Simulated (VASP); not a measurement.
# TePd (P6_3/mmc) in VASP: further runs

The runs below take TePd through single point, relaxation of cell and atoms, with PBEsol.

Everything below comes from runs of VASP 6.6.1. Logs are shortened: lines on timing, memory, paths and dates and some standing lists are left out, and cuts for length are marked.

## 1. The cell of the first run

The structure is hexagonal, space group P6_3/mmc (No. 194). The conventional cell has a = 4.158 Å, b = 4.158 Å, c = 5.610 Å, α = 90.00°, β = 90.00°, γ = 120.00°. Within 3.7 Å of Te (site symmetry -6m2) lie 6 Pd at 2.78 Å and 6 Te at 3.69 Å. Pd (site symmetry -3m) has 6 Te at 2.78 Å and 2 Pd at 2.81 Å within 3.7 Å.

## 2. Single point, PBEsol

Input file INCAR:

```
ALGO     = Normal         # electronic algorithm
EDIFF    = 1E-6           # SCF threshold, eV
ENCUT    = 500            # plane-wave cutoff, eV
GGA      = PS             # functional
GGA_COMPAT= F            
ISIF     = 2              # what is computed and relaxed
ISMEAR   = -1             # smearing method
LASPH    = T              # aspherical terms in the spheres
LCHARG   = F              # write CHGCAR
LREAL    = F              # projectors in reciprocal space
LWAVE    = F              # write WAVECAR
NBANDS   = 24             # bands
NELM     = 120            # most SCF steps
PREC     = Accurate       # precision mode
SIGMA    = 0.05           # smearing width, eV
```

Input file KPOINTS:

```
k-points
0
Gamma
  6 6 4
```

Input file POSCAR:

```
TePd
1.0
    4.1580641918      0.0000000000      0.0000000000
   -2.0790320959      3.6009892206      0.0000000000
    0.0000000000      0.0000000000      5.6102242231
Te Pd
2 2
Direct
    0.3333333333      0.6666666667      0.2500000000
    0.6666666667      0.3333333333      0.7500000000
    0.0000000000      0.0000000000      0.0000000000
    0.0000000000      0.0000000000      0.5000000000
```

Potentials or basis: VASP PAW PBE potentials, release 64 (Te, Pd).

On the command line:

```bash
$ cat potpaw_PBE.64/Te/POTCAR potpaw_PBE.64/Pd/POTCAR > POTCAR
$ mpirun -np 1 vasp_std > vasp.out
```

OUTCAR:

```text
EDIFF = 1E-6
   ENCUT = 500
   GGA = PS
   ISIF = 2
   ISMEAR = -1
   LASPH = T
   LREAL = F
   NELM = 120
   PREC = Accurate

 ion  position               nearest neighbor table
   1  0.333  0.667  0.250-   3 2.78   4 2.78   3 2.78   4 2.78   3 2.78   4 2.78
   2  0.667  0.333  0.750-   3 2.78   4 2.78   3 2.78   4 2.78   3 2.78   4 2.78
   3  0.000  0.000  0.000-   1 2.78   2 2.78   1 2.78   2 2.78   2 2.78   1 2.78   4 2.81   4 2.81

   4  0.000  0.000  0.500-   1 2.78   2 2.78   1 2.78   2 2.78   2 2.78   1 2.78   3 2.81   3 2.81

  LATTYP: Found a hexagonal cell.
 ALAT       =     4.1580641918
 C/A-ratio  =     1.3492394452

  Lattice vectors:

 A1 = (   4.1580641918,   0.0000000000,   0.0000000000)
 A2 = (  -2.0790320959,   3.6009892206,   0.0000000000)
 A3 = (   0.0000000000,   0.0000000000,   5.6102242231)

Analysis of symmetry for initial positions (statically):
=====================================================================
 Subroutine PRICEL returns:
 Original cell was already a primitive cell.

 Routine SETGRP: Setting up the symmetry group for a
 hexagonal supercell.

 Subroutine GETGRP returns: Found 24 space group operations
 (whereof 12 operations were pure point group operations)
 out of a pool of 24 trial point group operations.

The static configuration has the point symmetry D_3d.
 The point group associated with its full space group is D_6h.

Analysis of symmetry for dynamics (positions and initial velocities):
=====================================================================
 Subroutine PRICEL returns:
 Original cell was already a primitive cell.

 Routine SETGRP: Setting up the symmetry group for a
 hexagonal supercell.

 Subroutine GETGRP returns: Found 24 space group operations
 (whereof 12 operations were pure point group operations)
 out of a pool of 24 trial point group operations.

The dynamic configuration has the point symmetry D_3d.
 The point group associated with its full space group is D_6h.

 Subroutine INISYM returns: Found 24 space group operations
 (whereof 12 operations are pure point group operations),
 and found     1 'primitive' translations

----------------------------------------------------------------------------------------

                                     Primitive cell

  volume of cell :      84.0027

  direct lattice vectors                    reciprocal lattice vectors
     4.158064192  0.000000000  0.000000000     0.240496528  0.138850735  0.000000000
    -2.079032096  3.600989221  0.000000000     0.000000000  0.277701470  0.000000000
     0.000000000  0.000000000  5.610224223     0.000000000  0.000000000  0.178245995

  length of vectors
     4.158064192  4.158064192  5.610224223     0.277701470  0.277701470  0.178245995

  position of ions in fractional coordinates (direct lattice)
     0.333333333  0.666666667  0.250000000
     0.666666667  0.333333333  0.750000000
     0.000000000  0.000000000  0.000000000
     0.000000000  0.000000000  0.500000000

  ion indices of the primitive-cell ions
   primitive index   ion index
                 1           1
                 2           2
                 3           3
                 4           4

----------------------------------------------------------------------------------------

 KPOINTS: k-points

Automatic generation of k-mesh.
 Grid dimensions read from file:
 generate k-points for:    6    6    4

 Generating k-lattice:

  Cartesian coordinates                     Fractional coordinates (reciprocal lattice)
     0.040082755  0.023141789  0.000000000     0.166666667  0.000000000  0.000000000
     0.000000000  0.046283578  0.000000000     0.000000000  0.166666667  0.000000000
     0.000000000  0.000000000  0.044561499     0.000000000  0.000000000  0.250000000

  Length of vectors
     0.046283578  0.046283578  0.044561499

  Shift w.r.t. Gamma in fractional coordinates (k-lattice)
     0.000000000  0.000000000  0.000000000

 Subroutine IBZKPT returns following result:
 ===========================================

 Found     21 irreducible k-points:

 Following reciprocal coordinates:
            Coordinates               Weight
  0.000000  0.000000  0.000000      1.000000
  0.166667  0.000000  0.000000      6.000000
  0.333333 -0.000000  0.000000      6.000000
  0.500000  0.000000  0.000000      3.000000
  0.166667  0.166667  0.000000      6.000000
  0.333333  0.166667  0.000000     12.000000
[... 13 lines left out ...]
  0.333333  0.166667  0.500000     12.000000
  0.333333  0.333333  0.500000      2.000000
   k-points           NKPTS =     21   k-points in BZ     NKDIM =     21   number of bands    NBANDS=     24
   number of dos      NEDOS =    301   number of ions     NIONS =      4
   total plane-waves  NPLWV =  37800
   dimension x,y,z NGX =    30 NGY =   30 NGZ =   42
   dimension x,y,z NGXF=    60 NGYF=   60 NGZF=   84
   ions per type =               2   2
   NGX,Y,Z   is equivalent  to a cutoff of  11.99, 11.99, 12.45 a.u.
   NGXF,Y,Z  is equivalent  to a cutoff of  23.99, 23.99, 24.89 a.u.
 SYSTEM =  unknown system
   PREC   = accura    normal or accurate (medium, high low for compatibility)
   ISTART =      0    job   : 0-new  1-cont  2-samecut
   ICHARG =      2    charge: 1-file 2-atom 10-const
   ISPIN  =      1    spin polarized calculation?
   LNONCOLLINEAR =      F non collinear calculations
   LSORBIT =      F    spin-orbit coupling
   LASPH  =      T    aspherical Exc in radial PAW
   ENCUT  =  500.0 eV  36.75 Ry    6.06 a.u.   7.58  7.58 10.23*2*pi/ulx,y,z
   NELM   =    120;   NELMIN=  2; NELMDL= -5     # of ELM steps
   EDIFF  = 0.1E-05   stopping-criterion for ELM
   LREAL  =      F    real-space projection
   EDIFFG = 0.1E-04   stopping-criterion for IOM
   NSW    =      0    number of steps for IOM
   IBRION =     -1    ionic relax: 0-MD 1-quasi-New 2-CG
   NFREE  =      0    steps in history (QN), initial steepest desc. (CG)
   ISIF   =      2    stress and relaxation
   ISYM   =      2    0-nonsym 1-usesym 2-fastsym
   POTIM  = 0.5000    time-step for ionic-motion
   TEBEG  =    0.0;   TEEND  =   0.0 temperature during run
   PSTRESS=    0.0 pullay stress
   NELECT =      32.0000    total number of electrons
   NUPDOWN=      -1.0000    fix difference up-down
   EMIN   =  10.00;   EMAX   =-10.00  energy-range for DOS
   EFERMI =   0.00;   METHOD = LEGACY
   ISMEAR =    -1;   SIGMA  =   0.05  broadening in eV -4-tet -1-fermi 0-gaus
   EFERMI_NEDOS =   21; number of points for ismear=-14 and -15
   IALGO  =     38    algorithm
   IMIX   =      4    mixing-type and parameters
     AMIX     =   0.40;   BMIX     =  1.00
     AMIX_MAG =   1.60;   BMIX_MAG =  1.00
  volume/ion in A,a.u.               =      21.00       141.72
  Fermi-wavevector in a.u.,A,eV,Ry     =   1.186753  2.242638 19.162216  1.408383
  Thomas-Fermi vector in A             =   2.322919
   LORBIT       =      0    0 simple, 1 ext, 2 COOP (PROOUT), +10 PAW based schemes
   GGA     = PS    functional components
   LHFCALC =     F    Hartree Fock is set to
   AEXX    =    0.0000 exact exchange contribution
   IVDW    =     0    specifies the selected vdW correction
   LEPSILON=     F    determine dielectric tensor
   LRPA    =     F    only Hartree local field effects (RPA)
 non-spin polarized calculation
  energy-cutoff  :      500.00
  volume of cell :       84.00
 maximum number of plane-waves:      2163
   NGX = 15   NGY = 15   NGZ = 21

 number of electron      31.9999994 magnetization

 Free energy of the ion-electron system (eV)
  ---------------------------------------------------
  ext. energy  EPLUGINS =         0.00000000
  ---------------------------------------------------
  free energy    TOTEN  =       -20.49421135 eV

  energy without entropy =      -20.46323817  energy(sigma->0) =      -20.47872476

 E-fermi :   9.1273     XC(G=0): -11.3214

 val. band max:        9.0738282203   @ k =   0.1667   0.0000   0.5000
 cond. band min:       9.1542572105   @ k =   0.1667   0.1667   0.2500
 fundamental gap:      0.0804289901
 Fermi energy:         9.1272528552

 k-point     1 :       0.0000    0.0000    0.0000
  band No.  band energies     occupation
      1      -4.3727      2.00000
      2      -1.8987      2.00000
      3       2.6104      2.00000
      4       3.6514      2.00000
      5       3.6514      2.00000
      6       4.5763      2.00000
[... 16 lines left out ...]
     23      17.2198      0.00000
     24      17.2198      0.00000

 k-point     2 :       0.1667    0.0000    0.0000
  band No.  band energies     occupation
      1      -4.1221      2.00000
      2      -1.9994      2.00000
      3       2.9544      2.00000
      4       3.7399      2.00000
      5       3.9021      2.00000
      6       4.4404      2.00000
[... 16 lines left out ...]
     23      15.3916      0.00000
     24      15.9100      0.00000

 k-point     3 :       0.3333   -0.0000    0.0000
  band No.  band energies     occupation
      1      -3.4684      2.00000
      2      -2.2594      2.00000
      3       3.2405      2.00000
      4       3.8483      2.00000
      5       3.8718      2.00000
      6       4.5500      2.00000
[... 16 lines left out ...]
     23      16.2901      0.00000
     24      17.5813      0.00000
[... 433 lines left out ...]
 k-point    20 :       0.3333    0.1667    0.5000
  band No.  band energies     occupation
      1      -2.6830      2.00000
      2      -2.6830      2.00000
      3       3.0636      2.00000
      4       3.0636      2.00000
      5       4.3475      2.00000
      6       4.3475      2.00000
[... 16 lines left out ...]
     23      16.8634      0.00000
     24      16.8634      0.00000

 k-point    21 :       0.3333    0.3333    0.5000
  band No.  band energies     occupation
      1      -2.5816      2.00000
      2      -2.5816      2.00000
      3       3.3398      2.00000
      4       3.3398      2.00000
      5       4.0384      2.00000
      6       4.0384      2.00000
[... 16 lines left out ...]
     23      17.2868      0.00000
     24      17.2878      0.00000

------------------------ aborting loop because EDIFF is reached ----------------------------------------

  FORCE on cell =-STRESS in cart. coord.  units (eV):
  Direction    XX          YY          ZZ          XY          YZ          ZX
  --------------------------------------------------------------------------------------
  -------------------------------------------------------------------------------------
  Total        0.0052382      0.0052382     -0.0082522      0.0000000      0.0000000     -0.0000000
  in kB        0.0999084      0.0999084     -0.1573934      0.0000000      0.0000000     -0.0000000
  external PRESSURE =       0.0141411 kB  Pullay stress =       0.0000000 kB

 VOLUME and BASIS-vectors are now :
 -----------------------------------------------------------------------------
  energy-cutoff  :      500.00
  volume of cell :       84.00
      direct lattice vectors                 reciprocal lattice vectors
     4.158064192  0.000000000  0.000000000     0.240496528  0.138850735  0.000000000
    -2.079032096  3.600989221  0.000000000     0.000000000  0.277701470  0.000000000
     0.000000000  0.000000000  5.610224223     0.000000000  0.000000000  0.178245995

 POSITION                                       TOTAL-FORCE (eV/Angst)
 -----------------------------------------------------------------------------------
     -0.00000      2.40066      1.40256         0.000000      0.000000      0.000000
      2.07903      1.20033      4.20767        -0.000000     -0.000000      0.000000
      0.00000      0.00000      0.00000        -0.000000      0.000000      0.000000
      0.00000      0.00000      2.80511        -0.000000      0.000000      0.000000
 -----------------------------------------------------------------------------------
    total drift:                               -0.000000      0.000000      0.000000

  FREE ENERGIE OF THE ION-ELECTRON SYSTEM (eV)
  ---------------------------------------------------
  free  energy   TOTEN  =       -20.4942113483 eV

  energy  without entropy=      -20.4632381674  energy(sigma->0) =      -20.47872476
```

Wall time 54 s (1 thread of Intel Xeon (Emerald Rapids), shared host); peak memory 0.2 GiB.

Results:

| Quantity | Value |
| --- | --- |
| Free energy | -20.4942 eV |
| Pressure | 0.0 GPa |
| Band gap on the k mesh | zero (bands 16 and 17 overlap by 1.35 eV) |

Levels at points of the mesh, in eV from the Fermi level:
```tsv
k point	band 13	band 14	band 15	band 16	band 17	band 18	band 19	band 20
(0.00, 0.00, 0.00)	-1.06	-1.06	-0.14	0.61	1.84	1.84	2.28	3.38
(0.50, 0.00, 0.00)	-2.26	-2.14	-2.08	-1.54	0.95	2.34	3.91	4.02
(0.00, 0.00, 0.50)	-1.81	-1.81	0.92	0.92	0.92	0.92	4.52	4.52
(0.50, 0.00, 0.50)	-2.62	-2.62	-0.40	-0.40	0.51	0.51	3.48	3.48
```

Caveat: the PAW data sets were made with another functional, which shifts forces and pressure a little; spin-orbit coupling is left out, which moves the levels of the heavy elements.

## 3. Single point, PBEsol

Input file INCAR:

```
SYSTEM = TePd
PREC     = Accurate       ! precision mode
ENCUT    = 500            ! plane-wave cutoff, eV
EDIFF    = 1E-6           ! SCF threshold, eV
ISMEAR   = -1             ! smearing method
SIGMA    = 0.05           ! smearing width, eV
LREAL    = .FALSE.        ! projectors in reciprocal space
LASPH    = .TRUE.         ! aspherical terms in the spheres
NELM     = 120            ! most SCF steps
ALGO     = Normal         ! electronic algorithm
ISIF     = 2              ! what is computed and relaxed
LWAVE    = .FALSE.        ! write WAVECAR
LCHARG   = .TRUE.         ! write CHGCAR
GGA      = PS             ! functional
LELF     = .TRUE.         ! ELF
LVHAR    = .TRUE.       
NBANDS   = 24             ! bands
GGA_COMPAT= .FALSE.
```

Input file KPOINTS:

```
regular mesh
0
G
  6 6 4
  0 0 0
```

POSCAR is that of step 2.

Potentials or basis: VASP PAW PBE potentials, release 64 (Te, Pd).

On the command line:

```bash
$ cat potpaw_PBE.64/Te/POTCAR potpaw_PBE.64/Pd/POTCAR > POTCAR
$ mpirun -np 1 vasp_std > vasp.out
```

Run time: 41 s. Hardware: 1 thread of Intel Xeon (Emerald Rapids), shared host; peak memory 0.2 GiB.

It converged, with:

```
Free energy            : -20.4942 eV
Pressure               : 0.0 GPa
Band gap on the k mesh : zero (bands 16 and 17 overlap by 1.35 eV)
```

Levels at points of the mesh, in eV from the Fermi level:
| k point | band 14 | band 15 | band 16 | band 17 | band 18 | band 19 |
| --- | --- | --- | --- | --- | --- | --- |
| (0.00, 0.00, 0.00) | -1.06 | -0.14 | 0.61 | 1.84 | 1.84 | 2.28 |
| (0.50, 0.00, 0.00) | -2.14 | -2.08 | -1.54 | 0.95 | 2.34 | 3.91 |
| (0.00, 0.00, 0.50) | -1.81 | 0.92 | 0.92 | 0.92 | 0.92 | 4.52 |
| (0.50, 0.00, 0.50) | -2.62 | -0.40 | -0.40 | 0.51 | 0.51 | 3.48 |

Caveat: the PAW data sets were made with another functional, which shifts forces and pressure a little; spin-orbit coupling is left out, which moves the levels of the heavy elements.

## 4. Relaxation of cell and atoms, PBEsol

This run uses another cell than the first one, of 21.17 Å³/atom.

Input file INCAR:

```
  PREC = Accurate
  ENCUT = 500
  EDIFF = 1E-7
  ISMEAR = -1
  SIGMA = 0.05
  LREAL = False
  LASPH = True
  NELM = 120
  ALGO = Normal
  ISIF = 3
  LWAVE = False
  LCHARG = False
  GGA = PS
  IBRION = 2
  NSW = 50
  EDIFFG = -0.03
  GGA_COMPAT = False
  NELMIN = 4
```

Input file KPOINTS:

```
Automatic mesh
0
Gamma
  6 6 4
```

Input file POSCAR:

```
TePd
1.0
    4.1521000000      0.0000000000      0.0000000000
   -2.0760500000      3.5958240000      0.0000000000
    0.0000000000      0.0000000000      5.6719000000
Te Pd
2 2
Direct
    0.3333333333      0.6666666667      0.2500000000
    0.6666666667      0.3333333333      0.7500000000
    0.0000000000      0.0000000000      0.0000000000
    0.0000000000      0.0000000000      0.5000000000
```

On the command line:

```bash
$ cat potpaw_PBE.64/Te/POTCAR potpaw_PBE.64/Pd/POTCAR > POTCAR
$ mpirun -np 1 vasp_std > vasp.out
```

Wall time 95 s (1 thread of Intel Xeon 8481C, shared host); peak memory 0.21 GiB.

It converged, with:

```yaml
Free_energy: -20.4942 eV
Relaxed_volume: 20.99 Å³/atom
Relaxed_cell: a = 4.153 Å, b = 4.153 Å, c = 5.620 Å, α = 90.00°, β = 90.00°, γ = 120.00°
Space_group_after_relaxing_to_0.1_Å: P6_3/mmc (No. 194)
Energy_gained_by_relaxing: 1.0 meV/atom
Ionic_steps: 4
Pressure_after_relaxing: 0.1 GPa
Band_gap_on_the_k_mesh: zero (bands 16 and 17 overlap by 1.35 eV)
```

Stress tensor (GPa, compression positive):
```
 0.19  0.00  0.00
 0.00  0.19  0.00
 0.00  0.00 -0.10
```

The path:
| step | energy change (eV) | largest force (eV/Å) | pressure (GPa) | volume (Å³) |
| --- | --- | --- | --- | --- |
| 1 | 0.0000 | 0.0000 | -0.86 | 84.68 |
| 2 | -0.0014 | 0.0000 | 1.01 | 83.29 |
| 3 | -0.0029 | 0.0000 | 0.21 | 83.87 |
| 4 | -0.0040 | 0.0000 | 0.09 | 83.94 |

Final structure:
```xyz
4
Lattice="4.1530 0.0000 0.0000 -2.0765 3.5966 0.0000 0.0000 0.0000 5.6198" Properties=species:S:1:pos:R:3 pbc="T T T"
Te    0.0000    2.3977    1.4050
Te    2.0765    1.1989    4.2149
Pd    2.0765    3.5966    0.0000
Pd    4.1530    0.0000    2.8099
```

Levels at points of the mesh, in eV from the Fermi level:
```
           k point  band 13  band 14  band 15  band 16  band 17  band 18  band 19  band 20
(0.00, 0.00, 0.00)    -1.06    -1.06    -0.16     0.60     1.85     1.85     2.29     3.40
(0.50, 0.00, 0.00)    -2.28    -2.15    -2.10    -1.53     0.94     2.34     3.92     4.01
(0.00, 0.00, 0.50)    -1.81    -1.81     0.92     0.92     0.92     0.92     4.52     4.52
(0.50, 0.00, 0.50)    -2.62    -2.62    -0.40    -0.40     0.52     0.52     3.46     3.46
```

Caveat: the PAW data sets were made with another functional, which shifts forces and pressure a little; spin-orbit coupling is left out, which moves the levels of the heavy elements.

The gap in the log of VASP goes by the Fermi energy; the results here count the filled bands.